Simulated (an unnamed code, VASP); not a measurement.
# Cross-check of AlN between VASP and the unnamed code, part 3 of 3

Aim: how closely do two programs agree when they are given the same cell, functional and k mesh? The cell is taken from a series of runs on this material, whose earlier steps may have relaxed, scaled, displaced or heated it; both programs get it as it stands.

VASP 6.6.1 and the unnamed code.

So far: The structure; the unnamed code: zone-centre phonons, PBE, pair 1; VASP: zone-centre phonons, PBE, pair 1; Side by side.

### Step 5. VASP: zone-centre phonons, PBE, pair 2

Level of this step: PBE; plane waves and PAW (N, Al) (VASP).

Second derivatives magnify differences that forces hide, and they need a tight electronic threshold. The cell compared in this pair holds 22.04 Å³, against 21.69 Å³ for the pair before.

File INCAR:

```
SYSTEM = AlN
PREC = Accurate
ENCUT = 600
EDIFF = 1E-08
NELM = 120
ISMEAR = 0
SIGMA = 0.01
LREAL = .FALSE.
ALGO = Normal
GGA = PE
NBANDS = 10
LORBIT = 11
LWAVE = .FALSE.
LCHARG = .FALSE.
ISIF = 2
IBRION = 8
LEPSILON = .TRUE.
LASPH = .TRUE.
GGA_COMPAT = .FALSE.
EFERMI = MIDGAP
KPAR = 2
```

File POSCAR:

```
AlN
1.0
   -0.0393001770      2.2059832126      2.2059832126
    2.2059832126     -0.0393001770      2.2059832126
    2.2059832126      2.2059832126     -0.0393001770
N Al
1 1
Direct
    0.2511033622      0.2511033622      0.2511033622
    0.9988966378      0.9988966378      0.9988966378
```

File KPOINTS:

```
Automatic mesh
0
Gamma
12 12 12
0 0 0
```

The projector-augmented-wave data sets are N and Al (PBE family, release 64).

Run with:

```sh
> mpirun -np 2 vasp_std
```

Numbers of over 12 decimals in the logs are rounded to 6 here.

Log:

```text
[... set-up lines as in an earlier step ...]
 entering main loop
       N       E                     dE             d eps       ncg     rms          rms(c)
DAV:   1     0.154939168880E+02    0.15494E+02   -0.42686E+03  3788   0.757E+02
DAV:   2    -0.159240792073E+02   -0.31418E+02   -0.30276E+02  4710   0.157E+02
DAV:   3    -0.170991980137E+02   -0.11751E+01   -0.11734E+01  4490   0.308E+01
DAV:   4    -0.171054342909E+02   -0.62363E-02   -0.62358E-02  4338   0.234E+00
[...]
DAV:  12    -0.148239694214E+02   -0.13530E-06   -0.11634E-06  4178   0.946E-03    0.307E-03
DAV:  13    -0.148239694071E+02    0.14259E-07   -0.19902E-07  4362   0.289E-03    0.729E-04
DAV:  14    -0.148239694028E+02    0.43165E-08   -0.74289E-09  2300   0.754E-04
   1 F= -.14823969E+02 E0= -.14823969E+02  d E =0.000000E+00
 Linear response reoptimize wavefunctions to high precision
DAV:   1    -0.148239694021E+02    0.69957E-09   -0.11490E-09  2948   0.293E-04
DAV:   2    -0.148239694021E+02   -0.94360E-11   -0.61022E-11  2120   0.954E-05
 Linear response G [H, r] |phi>, progress :
  Direction:   1
[...]
force on displaced ion       1 direction 1 : -12.439  -0.338  -0.338
 Born effective charge ion    1 direction 1 :  -2.542   0.008   0.008
 Linear response progress:
  Degree of freedom:   2/  2
       N       E                     dE             d eps       ncg     rms          rms(c)
RMM:   1    -0.574529503614E-02   -0.57453E-02   -0.36282E-03 23034   0.702E-01
RMM:   2    -0.515972920966E-02    0.58557E-03   -0.31248E-04 14712   0.158E-01    0.789E-02
RMM:   3    -0.507208421874E-02    0.87645E-04   -0.56347E-05 15391   0.517E-02    0.441E-02
RMM:   4    -0.507101295002E-02    0.10713E-05   -0.52093E-05 15170   0.503E-02    0.839E-03
RMM:   5    -0.506722288994E-02    0.37901E-05   -0.19211E-06 15673   0.989E-03    0.255E-03
RMM:   6    -0.506379803075E-02    0.34249E-05   -0.45285E-07 15624   0.455E-03    0.525E-04
RMM:   7    -0.506190596592E-02    0.18921E-05   -0.10403E-07 15924   0.947E-04    0.619E-05
RMM:   8    -0.506183103006E-02    0.74936E-07   -0.59813E-09 16123   0.119E-04    0.399E-05
RMM:   9    -0.506184034067E-02   -0.93106E-08    0.19558E-10 16217   0.520E-05    0.237E-06
 first order change of Fermi-energy  -0.83737E+00
 force on displaced ion       2 direction 1 : -12.439  -0.339  -0.339
 Born effective charge ion    2 direction 1 :   2.543  -0.008  -0.008
 Born effective charges drift removed
 Linear response finished
```

From OUTCAR (step 5):

```text
  Total       -0.8546153     -0.8546153     -0.8546153      0.4088161      0.4088161      0.4088161
  in kB      -62.1144396    -62.1144396    -62.1144396     29.7132317     29.7132317     29.7132317
  external PRESSURE =     -62.1144396 kB  Pullay stress =       0.0000000 kB

 POSITION                                       TOTAL-FORCE (eV/Angst)
 -----------------------------------------------------------------------------------
      1.09799      1.09799      1.09799         0.000161      0.000161      0.000161
      4.36784      4.36784      4.36784        -0.000161     -0.000161     -0.000161
 -----------------------------------------------------------------------------------
    total drift:                                0.000135      0.000135      0.000135

 MACROSCOPIC STATIC DIELECTRIC TENSOR (including local field effects in DFT)
 ------------------------------------------------------
           4.698990    -0.031428    -0.031428
          -0.031428     4.698990    -0.031428
          -0.031428    -0.031428     4.698990
 ------------------------------------------------------

 MACROSCOPIC STATIC DIELECTRIC TENSOR IONIC CONTRIBUTION
 ------------------------------------------------------
           4.274272    -0.140431    -0.140431
          -0.140431     4.274272    -0.140431
          -0.140431    -0.140431     4.274272
 ------------------------------------------------------

[... 1 part as in an earlier step ...]

[... 1 further part left out ...]
```

### Step 6. The unnamed code: zone-centre phonons, PBE, pair 2

The same cell, functional and mesh now go to the unnamed code, which takes its cutoff from its data sets.

The cell is taken from a series of runs on this material, whose earlier steps may have relaxed, scaled, displaced or heated it; both programs get it as it stands.

File input.yaml:

```yaml
crystal:
  lattice:
    - [-0.039300177, 2.2059832126, 2.2059832126]
    - [2.2059832126, -0.039300177, 2.2059832126]
    - [2.2059832126, 2.2059832126, -0.039300177]
  atoms:
    - { symbol: "N", position: [0.2511033622, 0.2511033622, 0.2511033622] }
    - { symbol: Al, position: [-0.0011033622, -0.0011033622, -0.0011033622] }
kpoints:
  mp_grid: { grid: [12, 12, 12] }
hamiltonian:
  xc: pbe
  pseudopotentials: { kind: paw, paw: { folder: soft_1 } }
scf:
  occupations: { method: fixed }
output:
  eigenvalues: true
phonons:
  method: dfpt
  dielectric: true
  rigid_motions: translations
```

Run with:

```sh
> dft run input.yaml --threads 4 --pin off --max-ram 10240MiB --backend cpu --events-out ev --progress --plain --runs-dir out
```

Log:

```text
[...]
Crystal: 2 atoms, lattice volume = 22.044 Å³
Basis set: ecut = 420 eV, 435 PW (Γ), exchange–correlation on 48×48×48 points (8 copies of the dense FFT grid, shifted against one another)
Bands: 8, of which v1, the nominal top of the filled ones, is band 4 counted from 1 (3 counted from 0)
Symmetry: 6 space group operations
k-points: 476 of 1728 (irreducible under 2 space group operations, time reversal used)
[...]
optical modes at Γ + LO–TO along q̂ = [1.0000, 0.0000, 0.0000]:
      ω (cm⁻¹)  modes    IR ((D/Å)²/amu)
[...]
optical modes at Γ + LO–TO along q̂ = [0.0000, 1.0000, 0.0000]:
      ω (cm⁻¹)  modes    IR ((D/Å)²/amu)
[...]
837.88      1            16.2934
  optical modes at Γ + LO–TO along q̂ = [0.0000, 0.0000, 1.0000]:
      ω (cm⁻¹)  modes    IR ((D/Å)²/amu)
        596.80      1            16.4069
        612.82      1            16.2137
        837.88      1            16.2934
[key lines of the parts left out:]
SCF converged after 9 iterations
Free energy (F): -924.192350 eV
Fermi energy:    6.521062 eV
```

The job ended after 12 s (4 threads of Arm Neoverse V2, shared host; peak memory 0.66 GiB).

### Step 7. Side by side

What differs besides the data sets and the points named for the pairs above, as far as they apply: VASP's response is taken on the typed mesh, the unnamed code refines its own for the field response alone. Total energies have different zeros and are not compared.

Compared:

```csv
quantity,unnamed code,VASP,difference
ε∞ xx,4.70,4.70,+0.07 %
ε∞ yy,4.70,4.70,+0.07 %
ε∞ zz,4.70,4.70,+0.07 %
Born charge of N1 (mean of the diagonal) (e),-2.55,-2.54,-0.01
Born charge of Al2 (mean of the diagonal) (e),2.55,2.54,+0.01
optical mode 1 to 2 (cm⁻¹),596.8,597.5,-0.11 %
optical mode 3 (cm⁻¹),621.2,622.0,-0.13 %
```

Modes are paired by rising frequency, not by their patterns, so a pair may set unlike modes beside each other; they are those without the splitting of longitudinal modes.

### Step 8. VASP: zone-centre phonons, PBE, pair 3

Second derivatives magnify differences that forces hide, and they need a tight electronic threshold. The cell compared in this pair holds 22.40 Å³, against 22.04 Å³ for the pair before.

INCAR is that of step 5.

File POSCAR:

```
AlN
1.0
   -0.0588051787      2.2084907931      2.2084907931
    2.2084907931     -0.0588051787      2.2084907931
    2.2084907931      2.2084907931     -0.0588051787
N Al
1 1
Direct
    0.2515873473      0.2515873473      0.2515873473
    0.9984126527      0.9984126527      0.9984126527
```

KPOINTS is that of step 5.

Run with:

```sh
> mpirun -np 2 vasp_std
```

Log:

```text
[... set-up lines as in an earlier step ...]
 entering main loop
       N       E                     dE             d eps       ncg     rms          rms(c)
DAV:   1     0.145638641610E+02    0.14564E+02   -0.42175E+03  3820   0.753E+02
DAV:   2    -0.158767717611E+02   -0.30441E+02   -0.29130E+02  4570   0.155E+02
DAV:   3    -0.170456329889E+02   -0.11689E+01   -0.11672E+01  4536   0.310E+01
DAV:   4    -0.170518711762E+02   -0.62382E-02   -0.62377E-02  4334   0.232E+00
[...]
DAV:  13    -0.147943134016E+02    0.22855E-07   -0.21219E-07  4378   0.312E-03    0.123E-03
DAV:  14    -0.147943133869E+02    0.14732E-07   -0.12653E-08  2580   0.961E-04    0.231E-04
DAV:  15    -0.147943133860E+02    0.86249E-09   -0.16138E-09  2116   0.484E-04
   1 F= -.14794313E+02 E0= -.14794313E+02  d E =0.000000E+00
 Linear response reoptimize wavefunctions to high precision
DAV:   1    -0.147943133876E+02   -0.16221E-08   -0.13636E-10  2418   0.109E-04
DAV:   2    -0.147943133876E+02   -0.51159E-12   -0.12812E-11  2062   0.348E-05
 Linear response G [H, r] |phi>, progress :
  Direction:   1
[...]
RMM:  10    -0.236663348912E+00   -0.80229E-08   -0.64611E-09 17615   0.321E-05    0.218E-06
 first order change of Fermi-energy   0.81621E+00
 force on displaced ion       1 direction 1 : -11.838  -0.534  -0.534
 Born effective charge ion    1 direction 1 :  -2.546   0.012   0.012
 Linear response progress:
  Degree of freedom:   2/  2
       N       E                     dE             d eps       ncg     rms          rms(c)
RMM:   1    -0.569070737773E-02   -0.56907E-02   -0.34693E-03 23113   0.699E-01
RMM:   2    -0.511089468193E-02    0.57981E-03   -0.31970E-04 14709   0.159E-01    0.773E-02
RMM:   3    -0.502187501901E-02    0.89020E-04   -0.57044E-05 15418   0.515E-02    0.433E-02
RMM:   4    -0.501414897107E-02    0.77260E-05   -0.49104E-05 15211   0.485E-02    0.879E-03
[...]
RMM:   8    -0.500396456247E-02    0.12623E-06   -0.61902E-09 16127   0.133E-04    0.453E-05
RMM:   9    -0.500397606887E-02   -0.11506E-07    0.20891E-09 16218   0.536E-05    0.269E-06
RMM:  10    -0.500396760057E-02    0.84683E-08    0.10397E-09 17380   0.952E-06    0.138E-06
 first order change of Fermi-energy  -0.81569E+00
 force on displaced ion       2 direction 1 : -11.837  -0.534  -0.534
 Born effective charge ion    2 direction 1 :   2.546  -0.012  -0.012
 Born effective charges drift removed
 Linear response finished
```

OUTCAR, selected parts (step 8):

```text
  Total       -1.2320868     -1.2320868     -1.2320868      0.5984888      0.5984888      0.5984888
  in kB      -88.1111040    -88.1111040    -88.1111040     42.8001596     42.8001596     42.8001596
  external PRESSURE =     -88.1111040 kB  Pullay stress =       0.0000000 kB

 POSITION                                       TOTAL-FORCE (eV/Angst)
 -----------------------------------------------------------------------------------
      1.09646      1.09646      1.09646         0.000303      0.000303      0.000303
      4.35126      4.35126      4.35126        -0.000303     -0.000303     -0.000303
 -----------------------------------------------------------------------------------
    total drift:                                0.000036      0.000036      0.000036

 MACROSCOPIC STATIC DIELECTRIC TENSOR (including local field effects in DFT)
 ------------------------------------------------------
           4.747474    -0.047828    -0.047828
          -0.047828     4.747474    -0.047828
          -0.047828    -0.047828     4.747474
 ------------------------------------------------------

 MACROSCOPIC STATIC DIELECTRIC TENSOR IONIC CONTRIBUTION
 ------------------------------------------------------
           4.443592    -0.233817    -0.233817
          -0.233817     4.443592    -0.233817
          -0.233817    -0.233817     4.443592
 ------------------------------------------------------

[... 1 part as in an earlier step ...]

[... 1 further part left out ...]
```

### Step 9. The unnamed code: zone-centre phonons, PBE, pair 3

The same cell, functional and mesh now go to the unnamed code, which takes its cutoff from its data sets.

The cell is taken from a series of runs on this material, whose earlier steps may have relaxed, scaled, displaced or heated it; both programs get it as it stands.

input.yaml, the sections that differ from step 6:

```yaml
crystal:
  lattice:
    - [-0.0588051787, 2.2084907931, 2.2084907931]
    - [2.2084907931, -0.0588051787, 2.2084907931]
    - [2.2084907931, 2.2084907931, -0.0588051787]
  atoms:
    - { symbol: "N", position: [0.2515873473, 0.2515873473, 0.2515873473] }
    - { symbol: Al, position: [-0.0015873473, -0.0015873473, -0.0015873473] }
# kpoints, hamiltonian, scf, output, phonons: as in step 6
```

Run with:

```sh
> dft run input.yaml --threads 4 --pin off --max-ram 10240MiB --backend cpu --events-out ev --progress --plain --runs-dir out
```

Log:

```text
[...]
Crystal: 2 atoms, lattice volume = 22.404 Å³
Basis set: ecut = 420 eV, 435 PW (Γ), exchange–correlation on 48×48×48 points (8 copies of the dense FFT grid, shifted against one another)
Bands: 8, of which v1, the nominal top of the filled ones, is band 4 counted from 1 (3 counted from 0)
Symmetry: 6 space group operations
k-points: 476 of 1728 (irreducible under 2 space group operations, time reversal used)
[...]
optical modes at Γ + LO–TO along q̂ = [1.0000, 0.0000, 0.0000]:
      ω (cm⁻¹)  modes    IR ((D/Å)²/amu)
[...]
optical modes at Γ + LO–TO along q̂ = [0.0000, 1.0000, 0.0000]:
      ω (cm⁻¹)  modes    IR ((D/Å)²/amu)
[...]
822.88      1            16.3130
  optical modes at Γ + LO–TO along q̂ = [0.0000, 0.0000, 1.0000]:
      ω (cm⁻¹)  modes    IR ((D/Å)²/amu)
        576.83      1            16.4977
        602.32      1            16.2141
        822.88      1            16.3130
[key lines of the parts left out:]
SCF converged after 9 iterations
Free energy (F): -924.163015 eV
Fermi energy:    6.417615 eV
```

It took 12 s on 4 threads of Arm Neoverse V2, shared host; peak memory 0.66 GiB.

### Step 10. Side by side

Compared:

```csv
quantity,unnamed code,VASP,difference
ε∞ xx,4.75,4.75,+0.07 %
ε∞ yy,4.75,4.75,+0.07 %
ε∞ zz,4.75,4.75,+0.07 %
Born charge of N1 (mean of the diagonal) (e),-2.56,-2.55,-0.01
Born charge of Al2 (mean of the diagonal) (e),2.56,2.55,+0.01
optical mode 1 to 2 (cm⁻¹),576.8,577.5,-0.11 %
optical mode 3 (cm⁻¹),616.2,617.1,-0.14 %
```

Modes are paired by rising frequency, not by their patterns, so a pair may set unlike modes beside each other; they are those without the splitting of longitudinal modes.

### Step 11. Results

| Property | Result |
| --- | --- |
| r.m.s. difference of the optical zone-centre modes, each program's sorted by frequency (zone-centre phonons, PBE, pair 1) | 0.71 cm⁻¹ |
| r.m.s. difference of the optical zone-centre modes, each program's sorted by frequency (zone-centre phonons, PBE, pair 2) | 0.71 cm⁻¹ |
| r.m.s. difference of the optical zone-centre modes, each program's sorted by frequency (zone-centre phonons, PBE, pair 3) | 0.71 cm⁻¹ |

In words: The r.m.s. difference of the optical zone-centre modes, each program's sorted by frequency is 0.71 cm⁻¹ (zone-centre phonons, PBE, pair 1). How closely two codes agree says nothing of how well the functional describes the real material.

[Lines on the potential files, build, host, timing and source positions are cut from VASP's logs without a mark.]

[Logs are printed without paths, hosts, clocks, repeated set-up lines and the standing remarks that a program may print on its own settings, such as how far it seeks lower states.]

[Hosts, paths, dates, database ids (printed as entryN), source tags and the programs' standing remarks are cut or masked in the printed files.]

[VASP runs that did not converge can be left out without a line of their own.]
